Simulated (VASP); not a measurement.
# MgCr2O4: magnetic orders

Aim: compare collinear orders of MgCr2O4. The start is a cell from a database of measured crystal structures.

Method: PBE, DFT+U (Cr d 3.5 eV), spin-polarised, from parallel moments; plane waves and PAW (Mg, Cr_pv, O), in the first sound run; inputs show where later runs differ, in VASP 6.6.1.

Most raw output is cut from this account.

## Step 1: Starting point

Symmetry: I4_1/amd, No. 141, tetragonal system. Conventional cell: a = 5.892 Å, b = 5.892 Å, c = 8.317 Å, α = 90.00°, β = 90.00°, γ = 90.00°. Nearest to Mg lie 4 O at 1.93 Å. Nearest to Cr lie 6 O at 2.01 Å. O has 1 Mg at 1.93 Å and 3 Cr at 2.01 Å nearest. Farther neighbours and most contacts between anions are not listed.

## Step 2: Magnetic order, start order ferro

Each run starts from other signs of the moments at the same geometry and cutoff; gentle mixing helps it keep them. Any wave vector in a name is a fraction of the reciprocal vectors of the first cell as typed.

Input file INCAR:

```
SYSTEM = MgCr2O4
PREC = Normal
ENCUT = 480
EDIFF = 1E-06
NELM = 150
ISMEAR = -1
SIGMA = 0.1
LREAL = .FALSE.
ALGO = Normal
GGA = PE
NBANDS = 67
ISPIN = 2
MAGMOM = 0 0 3 3 3 3 0 0 0 0 0 0 0 0
LDAU = .TRUE.
LDAUTYPE = 2
LDAUL = -1 2 -1
LDAUU = 0 3.5 0
LDAUJ = 0 0 0
LDAUPRINT = 1
LASPH = .TRUE.
LMAXMIX = 4
LORBIT = 11
LWAVE = .FALSE.
LCHARG = .TRUE.
KPAR = 4
AMIX = 0.2
BMIX = 1E-04
AMIX_MAG = 0.8
BMIX_MAG = 1E-04
```

Input file POSCAR:

```
MgCr2O4
1.0
   -2.9459950000      2.9459950000      4.1583850000
    2.9459950000     -2.9459950000      4.1583850000
    2.9459950000      2.9459950000     -4.1583850000
Mg Cr O
2 4 8
Direct
    0.7500000000      0.2500000000      0.5000000000
    0.0000000000      0.0000000000      0.0000000000
    0.3750000000      0.6250000000      0.7500000000
    0.3750000000      0.1250000000      0.7500000000
    0.8750000000      0.6250000000      0.2500000000
    0.3750000000      0.6250000000      0.2500000000
    0.1348000000      0.8665000000      0.2683000000
    0.6165000000      0.8482000000      0.2317000000
    0.5982000000      0.8665000000      0.7317000000
    0.6165000000      0.3848000000      0.7683000000
    0.6152000000      0.3835000000      0.2317000000
    0.1335000000      0.8652000000      0.7317000000
    0.1518000000      0.3835000000      0.7683000000
    0.1335000000      0.4018000000      0.2683000000
```

Input file KPOINTS:

```
Automatic mesh
0
Gamma
8 8 8
0 0 0
```

Potentials, in the order of the species: Mg, Cr_pv and O (PBE family, release 64).

On the command line:

```bash
mpirun -np 4 vasp_std
```

Elapsed: 4 min, on 4 MPI ranks of AMD EPYC 7R43, shared host; peak memory 2.6 GiB; 15 min of CPU time.

The magnetic state follows from one typed start and may not be the lowest. The gap is read on the k-mesh alone, so it is an upper bound where the band edges lie off the mesh.

Numbers from this step:

* electronic cycles: 18
* electrons: 100
* free energy (TOTEN): -104.1273 eV
* Fermi energy: 6.295 eV
* moment of the cell, from the last line of the log: 12 μB
* metallic: no
* gap on the k-mesh: 2.986 eV
* least direct gap on the k-mesh: 2.986 eV

Spin moment in the PAW sphere by atom:

```csv
atom,spin moment in the PAW sphere (μB)
Mg1,0.01
Mg2,0.01
Cr3,2.95
Cr4,2.95
Cr5,2.95
Cr6,2.95
O7,-0.02
O8,-0.02
O9,-0.02
O10,-0.02
O11,-0.02
O12,-0.02
O13,-0.02
O14,-0.02
```

Force by atom:

```
atom  x (eV/Å)  y (eV/Å)  z (eV/Å)   size
 Mg1     0.000     0.000     0.000  0.000
 Mg2     0.000     0.000     0.000  0.000
 Cr3     0.000     0.000     0.000  0.000
 Cr4     0.000     0.000     0.000  0.000
 Cr5     0.000     0.000     0.000  0.000
 Cr6     0.000     0.000     0.000  0.000
  O7     0.000     0.377    -0.293  0.478
  O8    -0.377     0.000    -0.293  0.478
  O9     0.000    -0.377    -0.293  0.478
 O10     0.377     0.000    -0.293  0.478
 O11     0.000    -0.377     0.293  0.478
 O12    -0.377     0.000     0.293  0.478
 O13     0.000     0.377     0.293  0.478
 O14     0.377     0.000     0.293  0.478
```

Spin density in the ac plane of the conventional cell at fractional y = 0.000, with atoms of Mg and Cr and O within 0.2 Å of it.

Values in e/Å³, 22 rows by 16 columns, each cell a mean:
```
0.0 0.0 0.0 0.0 0.0 0.0 0.0 0.0 0.0 0.0 0.0 0.0 0.0 0.0 0.0 0.0
0.0 0.0 0.0 0.0 0.0 0.0 0.0 0.0 0.0 0.0 0.0 0.0 0.0 0.0 0.0 0.0
0.0 0.0 0.0 0.0 0.0 0.0 0.0 0.0 0.0 0.0 0.0 0.0 0.0 0.0 0.0 0.0
0.0 0.0 0.0 0.0 0.0 0.0 0.0 0.0 0.0 0.0 0.0 0.0 0.0 0.0 0.0 0.0
0.0 0.0 0.0 0.0 0.0 0.0 0.0 0.0 0.0 0.0 0.0 0.0 0.0 0.0 0.0 0.0
0.0 0.0 0.0 0.0 0.0 0.0 0.0 0.0 0.0 0.0 0.0 0.0 0.0 0.0 0.0 0.0
0.0 0.0 0.0 0.0 0.0 0.0 0.0 0.0 0.0 0.0 0.0 0.0 0.0 0.0 0.0 0.0
0.0 0.0 0.0 0.0 0.0 0.0 0.0 0.0 0.0 0.0 0.0 0.0 0.0 0.0 0.0 0.0
0.0 0.0 0.0 0.0 0.0 0.0 0.0 0.0 0.0 0.0 0.0 0.0 0.0 0.0 0.0 0.0
0.0 0.0 0.0 0.0 0.0 0.0 0.0 0.0 0.0 0.0 0.0 0.0 0.0 0.0 0.0 0.0
0.0 0.0 0.0 0.0 0.0 0.0 0.0 0.0 0.0 0.0 0.0 0.0 0.0 0.0 0.0 0.0
0.0 0.1 0.2 0.2 0.1 0.2 0.1 0.0 0.0 0.1 0.2 0.2 0.1 0.2 0.1 0.0
0.0 0.1 0.7 1.6 1.8 1.2 0.3 0.0 0.0 0.1 0.7 1.7 1.8 1.2 0.3 0.0
0.0 0.2 1.0 2.8 3.5 1.8 0.4 0.1 0.0 0.2 1.0 2.8 3.5 1.8 0.4 0.1
0.0 0.1 0.8 1.8 1.9 1.3 0.3 0.0 0.0 0.1 0.8 1.8 1.9 1.3 0.3 0.0
0.0 0.1 0.2 0.2 0.1 0.2 0.1 0.0 0.0 0.1 0.2 0.2 0.1 0.3 0.1 0.0
0.0 0.0 0.0 0.0 0.0 0.0 0.0 0.0 0.0 0.0 0.0 0.0 0.0 0.0 0.0 0.0
0.0 0.0 0.0 0.0 0.0 0.0 0.0 0.0 0.0 0.0 0.0 0.0 0.0 0.0 0.0 0.0
0.0 0.0 0.0 0.0 0.0 0.0 0.0 0.0 0.0 0.0 0.0 0.0 0.0 0.0 0.0 0.0
0.0 0.0 0.0 0.0 0.0 0.0 0.0 0.0 0.0 0.0 0.0 0.0 0.0 0.0 0.0 0.0
0.0 0.0 0.0 0.0 0.0 0.0 0.0 0.0 0.0 0.0 0.0 0.0 0.0 0.0 0.0 0.0
0.0 0.0 0.0 0.0 0.0 0.0 0.0 0.0 0.0 0.0 0.0 0.0 0.0 0.0 0.0 0.0
```
Columns run along a (5.9 Å), rows up along c (8.3 Å), edges of the conventional cell, whose origin can differ from the input's. Atoms in or near the plane, at fractional coordinates: Mg at (0.50, 0.75), Mg at (0.00, 0.00), Cr at (0.75, 0.38), Cr at (0.25, 0.38), O at (0.23, 0.62), O at (0.77, 0.62), O at (0.73, 0.13), O at (0.27, 0.13).

Valence density in the ac plane of the conventional cell at fractional y = 0.000, with atoms of Mg and Cr and O within 0.2 Å of it. It is the smooth field of the valence electrons, not physical close to the nuclei.

Ten even steps from '_' (0 e/Å³) to '@' (11 e/Å³), each cell a mean:
```
________________________________
________________________________
________________________________
________________________________
________________________________
________________________________
______....______________..______
____..====..__________--++--____
____::++++..__________--**--..__
____..::::____________..::..____
________________________________
______....______________..______
____..++**--________..++**--____
____::%%@@++________::%%@@++____
____..++**--________..++**--____
______....____________....______
________________________________
______..::..________..::::______
______--**--..______::++++..____
______--++--________..====..____
______......__________....______
________________________________
```
Columns run along a (5.9 Å), rows up along c (8.3 Å), edges of the conventional cell, whose origin can differ from the input's. Atoms in or near the plane, at fractional coordinates: Mg at (0.50, 0.75), Mg at (0.00, 0.00), Cr at (0.75, 0.38), Cr at (0.25, 0.38), O at (0.23, 0.62), O at (0.77, 0.62), O at (0.73, 0.13), O at (0.27, 0.13).

The largest moment at the end is 2.95 μB, and the moments of the cell sum to 12.00 μB.

## Step 3: Magnetic order, start order antiferro

This step: PBE, DFT+U (Cr d 3.5 eV), spin-polarised, from moments of both signs; plane waves and PAW (Mg, Cr_pv, O) (VASP 6.6.1).

Changes to INCAR since step 2:

```diff
@@ -12,3 +12,3 @@
 ISPIN = 2
-MAGMOM = 0 0 3 3 3 3 0 0 0 0 0 0 0 0
+MAGMOM = 0 0 3 3 -3 -3 0 0 0 0 0 0 0 0
 LDAU = .TRUE.
```

POSCAR is that of step 2.

KPOINTS is that of step 2.

On the command line:

```bash
mpirun -np 4 vasp_std
```

Elapsed: 6.2 min, on 4 MPI ranks; peak memory 3.9 GiB.

Numbers from this step:

```
electronic cycles              : 17
free energy (TOTEN)            : -104.2328 eV
Fermi energy                   : 6.224 eV
gap on the k-mesh              : 3.005 eV
least direct gap on the k-mesh : 3.005 eV
```

Spin moment in the PAW sphere by atom:

```
atom  spin moment in the PAW sphere (μB)
 Mg1                                0.00
 Mg2                                0.00
 Cr3                                2.90
 Cr4                                2.90
 Cr5                               -2.90
 Cr6                               -2.90
  O7                                0.01
  O8                                0.01
  O9                               -0.01
 O10                               -0.01
 O11                                0.01
 O12                               -0.01
 O13                               -0.01
 O14                                0.01
```

Force by atom:

| atom | x (eV/Å) | y (eV/Å) | z (eV/Å) | size |
| --- | --- | --- | --- | --- |
| Mg1 | 0.000 | 0.000 | 0.000 | 0.000 |
| Mg2 | 0.000 | 0.000 | 0.000 | 0.000 |
| Cr3 | 0.000 | 0.000 | 0.000 | 0.000 |
| Cr4 | 0.000 | 0.000 | 0.000 | 0.000 |
| Cr5 | 0.000 | 0.000 | 0.000 | 0.000 |
| Cr6 | 0.000 | 0.000 | 0.000 | 0.000 |
| O7 | -0.046 | 0.273 | -0.252 | 0.375 |
| O8 | -0.273 | 0.046 | -0.252 | 0.375 |
| O9 | 0.046 | -0.273 | -0.252 | 0.375 |
| O10 | 0.273 | -0.046 | -0.252 | 0.375 |
| O11 | 0.046 | -0.273 | 0.252 | 0.375 |
| O12 | -0.273 | 0.046 | 0.252 | 0.375 |
| O13 | -0.046 | 0.273 | 0.252 | 0.375 |
| O14 | 0.273 | -0.046 | 0.252 | 0.375 |

Spin density in the ac plane of the conventional cell at fractional y = 0.000, with atoms of Mg and Cr and O within 0.2 Å of it.

Ten even steps from '0' (-3.4 e/Å³) to '9' (3.4 e/Å³), each cell a mean:
```
5555555554444445
5555555544444444
5555555544444444
5555555554444444
5555555555444444
5555555555544445
5555544455544445
4445544455554555
5445544555544555
5555555455444444
4444444455555555
4444444455555555
4432234455677655
4430024455699755
4432234455677655
4444444455555555
4444444455555555
5455555554444455
5545544455544555
5444544455544555
5445555455444555
5555555554444455
```
Columns run along a (5.9 Å), rows up along c (8.3 Å), edges of the conventional cell, whose origin can differ from the input's. Atoms in or near the plane, at fractional coordinates: Mg at (0.50, 0.75), Mg at (0.00, 0.00), Cr at (0.75, 0.38), Cr at (0.25, 0.38), O at (0.23, 0.62), O at (0.77, 0.62), O at (0.73, 0.13), O at (0.27, 0.13).

Valence density in the ac plane of the conventional cell at fractional y = 0.000, with atoms of Mg and Cr and O within 0.2 Å of it. It is the smooth field of the valence electrons, not physical close to the nuclei.

Ten even steps from '_' (0 e/Å³) to '@' (11 e/Å³), each cell a mean:
```
________________________________
________________________________
________________________________
________________________________
________________________________
________________________________
______....______________..______
____..====..__________--++--____
____::++++..__________--**--..__
____..::::____________..::..____
________________________________
______....______________..______
____..++**--________..++**--____
____::%%@@++________::%%@@++____
____..++**--________..++**--____
______....____________....______
________________________________
______..::..________..::::______
______--**--..______::++++..____
______--++--________..====..____
______......__________....______
________________________________
```
Columns run along a (5.9 Å), rows up along c (8.3 Å), edges of the conventional cell, whose origin can differ from the input's. Atoms in or near the plane, at fractional coordinates: Mg at (0.50, 0.75), Mg at (0.00, 0.00), Cr at (0.75, 0.38), Cr at (0.25, 0.38), O at (0.23, 0.62), O at (0.77, 0.62), O at (0.73, 0.13), O at (0.27, 0.13).

The largest moment at the end is 2.90 μB, and the moments of the cell sum to 0.00 μB.

## Step 4: Magnetic order, start order ferri

Changes to INCAR since step 3:

```diff
@@ -12,3 +12,3 @@
 ISPIN = 2
-MAGMOM = 0 0 3 3 -3 -3 0 0 0 0 0 0 0 0
+MAGMOM = 0 0 3 3 3 -3 0 0 0 0 0 0 0 0
 LDAU = .TRUE.
@@ -23,3 +23,3 @@
 LWAVE = .FALSE.
-LCHARG = .TRUE.
+LCHARG = .FALSE.
 KPAR = 4
```

POSCAR is that of step 3.

KPOINTS is that of step 3.

On the command line:

```bash
mpirun -np 4 vasp_std
```

Elapsed: 10 min, on 4 MPI ranks; peak memory 5.8 GiB.

The largest moment at the end is 2.93 μB, and the moments of the cell sum to 6.00 μB.

## Step 5: Summary

This step: collinear magnetic orders, PBE, DFT+U (Cr d 3.5 eV); plane waves and PAW (VASP 6.6.1).

No new run; the numbers come from the runs before.

Numbers from this step:

| Quantity | Value |
| --- | --- |
| mean moment in the lowest run | 2.904 μB |

Orders, by row:

```csv
order,signs,energy above the lowest (meV/magnetic atom),total moment (μB),mean moment on carriers (μB),gap on the mesh (eV),"signs at the end, of the atoms given a moment"
ferro,++++,26.36,12,2.948,2.986,++++
antiferro,++--,0,0,2.904,3.005,++--
ferri,+++-,6.3,6,2.915,2.994,+++-
```

## Step 6: Outcome

```json
{"lowest order": "antiferro", "mean moment in the lowest run": "2.90 μB"}
```

What this shows: The lowest run started as antiferro and holds 2.90 μB on average over the atoms that were given a moment; the next state, from ferri, lies 6.3 meV a magnetic atom higher. It ends with the signs ++-- and a net moment of 0.00 μB a cell: opposed moments that cancel. The cell was not relaxed for each state; their pressures run from 8.1 to 8.8 GPa, which can move the order. Only these collinear orders were tried, and their comparison leaves spin-orbit coupling out.

[Lines on the potential files, build, host, timing and source positions are cut from VASP's logs without a mark.]

[Logs are printed without paths, hosts, clocks, repeated set-up lines and the standing remarks that a program may print on its own settings, such as how far it seeks lower states.]

[Hosts, paths, dates, database ids (printed as entryN), source tags and the programs' standing remarks are cut or masked in the printed files.]

[Runs that stopped without an error message from VASP are left out.]

[In band tables of VASP the shares of atoms and orbitals are scaled to a sum of 1 inside the atoms' spheres.]
